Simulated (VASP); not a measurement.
# Pd3F: single point with PBE

The system is Pd3F, a slab with vacuum.

```xyz
4
Lattice="2.7876 0.0000 0.0000 -1.3938 2.4141 0.0000 0.0000 0.0000 20.0521" Properties=species:S:1:pos:R:3 pbc="T T T"
Pd    1.3938    0.8047    4.0000
Pd    0.0000    1.6094    6.2761
Pd    0.0000    0.0000    8.5521
F    -0.6969    1.2071   10.0823
```

The cell isn't the ideal one: F over (0/6, 3/6) of the surface cell, its height relaxed.

- Program: VASP 6.6.1
- Task: single point
- Functional: PBE
- Potentials or basis: VASP PAW PBE potentials, release 64 (Pd, F)
- Cutoff: 520 eV
- k mesh: 12 × 12 × 1
- Occupations: gaussian, width 0.1 eV
- Spin: no spin polarisation

- Largest force: 0.554 eV/Å
- Band gap on the k mesh: none (metal or under the smearing width)

Forces in eV/Å, atoms in the order of the input:
```
Pd  -0.018 -0.010  0.016
Pd  -0.256 -0.148  0.290
Pd   0.379  0.219 -0.341
F   -0.105 -0.060  0.036
```

Levels at points of the mesh, in eV from the Fermi level:
```tsv
k point	band 15	band 16	band 17	band 18	band 19	band 20	band 21	band 22
(0.00, 0.00, 0.00)	-1.73	-1.12	-1.05	-0.72	-0.36	-0.17	0.20	0.86
(0.50, 0.00, 0.00)	-0.18	-0.04	0.00	0.14	0.31	2.44	3.64	4.33
(0.00, 0.50, 0.00)	-0.26	-0.20	0.04	0.13	0.31	2.56	3.65	5.07
```

It took 2.9 min on 1 thread of Intel(R) Xeon(R) Platinum 8488C (Sapphire Rapids), on a shared host, peak memory 0.36 GiB.

Caveat: an odd number of electrons without spin polarisation forces a metal; a magnetic or distorted state may lie lower.
